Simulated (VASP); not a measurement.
# Ag3Pt4 in VASP: settings compared

One slab, Ag3Pt4, is run at these levels: PBEsol, RPBE, revPBE, BLYP, PW91; tasks: work function.

Everything below comes from runs of VASP 6.6.1. Logs are shortened: lines on timing, memory, paths and dates and some standing lists are left out, and cuts for length are marked.

**1. The slab as given**

The cell holds a slab with vacuum, 7 atoms: a = 2.795 Å, b = 2.795 Å, c = 29.239 Å, α = 90.00°, β = 90.00°, γ = 120.00°.

**2. Work function, PBEsol**

File INCAR:

```
PREC = Accurate
ENCUT = 520
EDIFF = 1E-6
ISMEAR = -1
SIGMA = 0.05
LREAL = False
LASPH = True
NELM = 60
ALGO = Fast
ISIF = 2
LWAVE = False
LCHARG = True
LDIPOL = True
IDIPOL = 3
DIPOL = 0.5 0.5 0.500
GGA = PS
LELF = True
LVHAR = True
LVACPOTAV = True
```

File KPOINTS:

```
Automatic mesh
0
Gamma
  8 8 1
```

File POSCAR:

```
Ag3Pt4
1.0
    2.7953457527      0.0000000000      0.0000000000
   -1.3976728764      2.4208404343      0.0000000000
    0.0000000000      0.0000000000     29.2394945589
Pt Ag
4 3
Direct
    0.3333333333      0.6666666667      0.2565023819
    0.0000000000      0.0000000000      0.4188341273
    0.6666666667      0.3333333333      0.5811658727
    0.3333333333      0.6666666667      0.7434976181
    0.6666666667      0.3333333333      0.3376682546
    0.3333333333      0.6666666667      0.5000000000
    0.0000000000      0.0000000000      0.6623317454
```

Potentials or basis: VASP PAW PBE potentials, release 64 (Pt, Ag).

On the command line:

```console
> cat potpaw_PBE.64/Pt/POTCAR potpaw_PBE.64/Ag/POTCAR > POTCAR
> mpirun -np 1 vasp_std > vasp.out
```

OUTCAR:

```text
PREC = Accurate
   ENCUT = 520
   EDIFF = 1E-6
   ISMEAR = -1
   LREAL = False
   LASPH = True
   NELM = 60
   ISIF = 2
   GGA = PS

 ion  position               nearest neighbor table
   1  0.333  0.667  0.257-   5 2.87   5 2.87   5 2.87
   2  0.000  0.000  0.419-   6 2.87   5 2.87   6 2.87   5 2.87   6 2.87   5 2.87
   3  0.667  0.333  0.581-   6 2.87   7 2.87   6 2.87   7 2.87   7 2.87   6 2.87
   4  0.333  0.667  0.743-   7 2.87   7 2.87   7 2.87
   5  0.667  0.333  0.338-   1 2.87   2 2.87   1 2.87   2 2.87   2 2.87   1 2.87
   6  0.333  0.667  0.500-   3 2.87   2 2.87   3 2.87   2 2.87   2 2.87   3 2.87
   7  0.000  0.000  0.662-   4 2.87   3 2.87   4 2.87   3 2.87   4 2.87   3 2.87

  LATTYP: Found a hexagonal cell.
 ALAT       =     2.7953457527
 C/A-ratio  =    10.4600636721

  Lattice vectors:

 A1 = (   2.7953457527,   0.0000000000,   0.0000000000)
 A2 = (  -1.3976728764,   2.4208404343,   0.0000000000)
 A3 = (   0.0000000000,   0.0000000000,  29.2394945589)

Analysis of symmetry for initial positions (statically):
=====================================================================
 Subroutine PRICEL returns:
 Original cell was already a primitive cell.

 Routine SETGRP: Setting up the symmetry group for a
 hexagonal supercell.

 Subroutine GETGRP returns: Found 12 space group operations
 (whereof  6 operations were pure point group operations)
 out of a pool of 24 trial point group operations.

The static configuration has the point symmetry C_3v.
 The point group associated with its full space group is D_3d.

Analysis of symmetry for dynamics (positions and initial velocities):
=====================================================================
 Subroutine PRICEL returns:
 Original cell was already a primitive cell.

 Routine SETGRP: Setting up the symmetry group for a
 hexagonal supercell.

 Subroutine GETGRP returns: Found 12 space group operations
 (whereof  6 operations were pure point group operations)
 out of a pool of 24 trial point group operations.

The dynamic configuration has the point symmetry C_3v.
 The point group associated with its full space group is D_3d.

 Subroutine INISYM returns: Found 12 space group operations
 (whereof  6 operations are pure point group operations),
 and found     1 'primitive' translations

----------------------------------------------------------------------------------------

                                     Primitive cell

  volume of cell :     197.8662

  direct lattice vectors                    reciprocal lattice vectors
     2.795345753  0.000000000  0.000000000     0.357737500  0.206539842  0.000000000
    -1.397672876  2.420840434  0.000000000     0.000000000  0.413079683  0.000000000
     0.000000000  0.000000000 29.239494559     0.000000000  0.000000000  0.034200318

  length of vectors
     2.795345753  2.795345753 29.239494559     0.413079683  0.413079683  0.034200318

  position of ions in fractional coordinates (direct lattice)
     0.333333333  0.666666667  0.256502382
     0.000000000  0.000000000  0.418834127
     0.666666667  0.333333333  0.581165873
     0.333333333  0.666666667  0.743497618
     0.666666667  0.333333333  0.337668255
     0.333333333  0.666666667  0.500000000
     0.000000000  0.000000000  0.662331745

  ion indices of the primitive-cell ions
   primitive index   ion index
                 1           1
                 2           2
                 3           3
                 4           4
                 5           5
                 6           6
                 7           7

----------------------------------------------------------------------------------------

 KPOINTS: Automatic mesh

Automatic generation of k-mesh.
 Grid dimensions read from file:
 generate k-points for:    8    8    1

 Generating k-lattice:

  Cartesian coordinates                     Fractional coordinates (reciprocal lattice)
     0.044717187  0.025817480  0.000000000     0.125000000 -0.000000000  0.000000000
     0.000000000  0.051634960  0.000000000     0.000000000  0.125000000  0.000000000
     0.000000000  0.000000000  0.034200318     0.000000000  0.000000000  1.000000000

  Length of vectors
     0.051634960  0.051634960  0.034200318

  Shift w.r.t. Gamma in fractional coordinates (k-lattice)
     0.000000000  0.000000000  0.000000000

 Subroutine IBZKPT returns following result:
 ===========================================

 Found     10 irreducible k-points:

 Following reciprocal coordinates:
            Coordinates               Weight
  0.000000  0.000000  0.000000      1.000000
  0.125000  0.000000  0.000000      6.000000
  0.250000  0.000000  0.000000      6.000000
  0.375000  0.000000  0.000000      6.000000
  0.500000  0.000000  0.000000      3.000000
  0.125000  0.125000  0.000000      6.000000
  0.250000  0.125000  0.000000     12.000000
  0.375000  0.125000  0.000000     12.000000
  0.250000  0.250000  0.000000      6.000000
  0.375000  0.250000  0.000000      6.000000
   k-points           NKPTS =     10   k-points in BZ     NKDIM =     10   number of bands    NBANDS=     43
   number of dos      NEDOS =    301   number of ions     NIONS =      7
   total plane-waves  NPLWV = 129024
   dimension x,y,z NGX =    24 NGY =   24 NGZ =  224
   dimension x,y,z NGXF=    48 NGYF=   48 NGZF=  448
   ions per type =               4   3
   NGX,Y,Z   is equivalent  to a cutoff of  14.27, 14.27, 12.74 a.u.
   NGXF,Y,Z  is equivalent  to a cutoff of  28.55, 28.55, 25.47 a.u.
 SYSTEM =  unknown system
   PREC   = accura    normal or accurate (medium, high low for compatibility)
   ISTART =      0    job   : 0-new  1-cont  2-samecut
   ICHARG =      2    charge: 1-file 2-atom 10-const
   ISPIN  =      1    spin polarized calculation?
   LNONCOLLINEAR =      F non collinear calculations
   LSORBIT =      F    spin-orbit coupling
   LASPH  =      T    aspherical Exc in radial PAW
   ENCUT  =  520.0 eV  38.22 Ry    6.18 a.u.   5.20  5.20 54.37*2*pi/ulx,y,z
   NELM   =     60;   NELMIN=  2; NELMDL= -5     # of ELM steps
   EDIFF  = 0.1E-05   stopping-criterion for ELM
   LREAL  =      F    real-space projection
   EDIFFG = 0.1E-04   stopping-criterion for IOM
   NSW    =      0    number of steps for IOM
   IBRION =     -1    ionic relax: 0-MD 1-quasi-New 2-CG
   NFREE  =      0    steps in history (QN), initial steepest desc. (CG)
   ISIF   =      2    stress and relaxation
   ISYM   =      2    0-nonsym 1-usesym 2-fastsym
   POTIM  = 0.5000    time-step for ionic-motion
   TEBEG  =    0.0;   TEEND  =   0.0 temperature during run
   PSTRESS=    0.0 pullay stress
   NELECT =      73.0000    total number of electrons
   NUPDOWN=      -1.0000    fix difference up-down
   EMIN   =  10.00;   EMAX   =-10.00  energy-range for DOS
   EFERMI =   0.00;   METHOD = LEGACY
   ISMEAR =    -1;   SIGMA  =   0.05  broadening in eV -4-tet -1-fermi 0-gaus
   EFERMI_NEDOS =   21; number of points for ismear=-14 and -15
   IALGO  =     68    algorithm
   IMIX   =      4    mixing-type and parameters
     AMIX     =   0.40;   BMIX     =  1.00
     AMIX_MAG =   1.60;   BMIX_MAG =  1.00
  volume/ion in A,a.u.               =      28.27       190.75
  Fermi-wavevector in a.u.,A,eV,Ry     =   1.174155  2.218830 18.757521  1.378639
  Thomas-Fermi vector in A             =   2.310556
   LORBIT       =      0    0 simple, 1 ext, 2 COOP (PROOUT), +10 PAW based schemes
   GGA     = PS    functional components
   LHFCALC =     F    Hartree Fock is set to
   AEXX    =    0.0000 exact exchange contribution
   IVDW    =     0    specifies the selected vdW correction
   LEPSILON=     F    determine dielectric tensor
   LRPA    =     F    only Hartree local field effects (RPA)
 non-spin polarized calculation
 RMM-DIIS sequential band-by-band and
  energy-cutoff  :      520.00
  volume of cell :      197.87
 maximum number of plane-waves:      5365
 NGX is ok and might be reduce to    24
   NGX = 11   NGY = 11   NGZ =109

 number of electron      73.0000009 magnetization

 dipolmoment           0.000000      0.000000     -0.000000 electrons x Angstroem

 Free energy of the ion-electron system (eV)
  ---------------------------------------------------
  ext. energy  EPLUGINS =         0.00000000
  ---------------------------------------------------
  free energy    TOTEN  =       -36.60359012 eV

  energy without entropy =      -36.54995817  energy(sigma->0) =      -36.57677414

 E-fermi :   2.6618     XC(G=0):  -7.9660

 val. band max:        2.6611640584   @ k =   0.2500   0.1250   0.0000
 cond. band min:       2.6781569293   @ k =   0.2500   0.1250   0.0000
 fundamental gap:      0.0169928708
 Fermi energy:         2.6618011157

 k-point     1 :       0.0000    0.0000    0.0000
  band No.  band energies     occupation
      1      -5.8498      2.00000
      2      -5.4080      2.00000
      3      -4.7372      2.00000
      4      -4.5671      2.00000
      5      -3.7050      2.00000
      6      -3.5371      2.00000
[... 35 lines left out ...]
     42       2.9109      0.01363
     43       3.2085      0.00004

 k-point     2 :       0.1250    0.0000    0.0000
  band No.  band energies     occupation
      1      -5.3403      2.00000
      2      -4.9059      2.00000
      3      -4.2277      2.00000
      4      -4.0482      2.00000
      5      -3.3247      2.00000
      6      -3.1519      2.00000
[... 35 lines left out ...]
     42       4.1932      0.00000
     43       4.7552      0.00000

 k-point     3 :       0.2500    0.0000    0.0000
  band No.  band energies     occupation
      1      -4.1199      2.00000
      2      -3.7986      2.00000
      3      -3.2343      2.00000
      4      -3.1359      2.00000
      5      -2.9360      2.00000
      6      -2.7114      2.00000
[... 275 lines left out ...]
      6      -2.3370      2.00000
[... 35 lines left out ...]
     42       8.6296      0.00000
     43       9.7029      0.00000

 k-point    10 :       0.3750    0.2500    0.0000
  band No.  band energies     occupation
      1      -2.8734      2.00000
      2      -2.5880      2.00000
      3      -2.5704      2.00000
      4      -2.4176      2.00000
      5      -2.3897      2.00000
      6      -2.3569      2.00000
[... 35 lines left out ...]
     42       8.2414      0.00000
     43       8.3833      0.00000

------------------------ aborting loop because EDIFF is reached ----------------------------------------

  FORCE on cell =-STRESS in cart. coord.  units (eV):
  Direction    XX          YY          ZZ          XY          YZ          ZX
  --------------------------------------------------------------------------------------
  -------------------------------------------------------------------------------------
  Total       -8.0736917     -8.0736917     -3.6017953      0.0000000     -0.0000000      0.0000000
  in kB      -65.3749222    -65.3749222    -29.1647364      0.0000000     -0.0000000      0.0000000
  external PRESSURE =     -53.3048602 kB  Pullay stress =       0.0000000 kB

 VOLUME and BASIS-vectors are now :
 -----------------------------------------------------------------------------
  energy-cutoff  :      520.00
  volume of cell :      197.87
      direct lattice vectors                 reciprocal lattice vectors
     2.795345753  0.000000000  0.000000000     0.357737500  0.206539842  0.000000000
    -1.397672876  2.420840434  0.000000000     0.000000000  0.413079683  0.000000000
     0.000000000  0.000000000 29.239494559     0.000000000  0.000000000  0.034200318

 POSITION                                       TOTAL-FORCE (eV/Angst)
 -----------------------------------------------------------------------------------
     -0.00000      1.61389      7.50000        -0.000000      0.000000      0.286168
      0.00000      0.00000     12.24650         0.000000     -0.000000      0.040209
      1.39767      0.80695     16.99300        -0.000000     -0.000000     -0.040209
     -0.00000      1.61389     21.73949         0.000000     -0.000000     -0.286168
      1.39767      0.80695      9.87325         0.000000     -0.000000     -0.078028
     -0.00000      1.61389     14.61975        -0.000000     -0.000000     -0.000000
      0.00000      0.00000     19.36625        -0.000000     -0.000000      0.078028
 -----------------------------------------------------------------------------------
    total drift:                                0.000000     -0.000000     -0.000000

  FREE ENERGIE OF THE ION-ELECTRON SYSTEM (eV)
  ---------------------------------------------------
  free  energy   TOTEN  =       -36.6035901150 eV

  energy  without entropy=      -36.5499581729  energy(sigma->0) =      -36.57677414

 vacuum level on the upper side and lower side of the slab         8.532         8.532
```

It took 98 s on 1 thread of Intel Xeon 6975P-C (Granite Rapids), shared host; peak memory 0.39 GiB.

Results:

| Property | Result |
| --- | --- |
| Free energy | -36.6036 eV |
| Largest force | 0.286 eV/Å |
| Band gap on the k mesh | none (metal or under the smearing width) |
| Work function of the upper face | 5.87 eV |
| Work function of the lower face | 5.87 eV |

Forces in eV/Å, atoms in the order of the input:
```
Pt   0.000  0.000  0.286
Pt   0.000  0.000  0.040
Pt   0.000  0.000 -0.040
Pt   0.000  0.000 -0.286
Ag   0.000  0.000 -0.078
Ag   0.000  0.000  0.000
Ag   0.000  0.000  0.078
```

Caveat: the PAW data sets were made with another functional, which shifts forces and pressure a little.

[end of part 1 of 3]
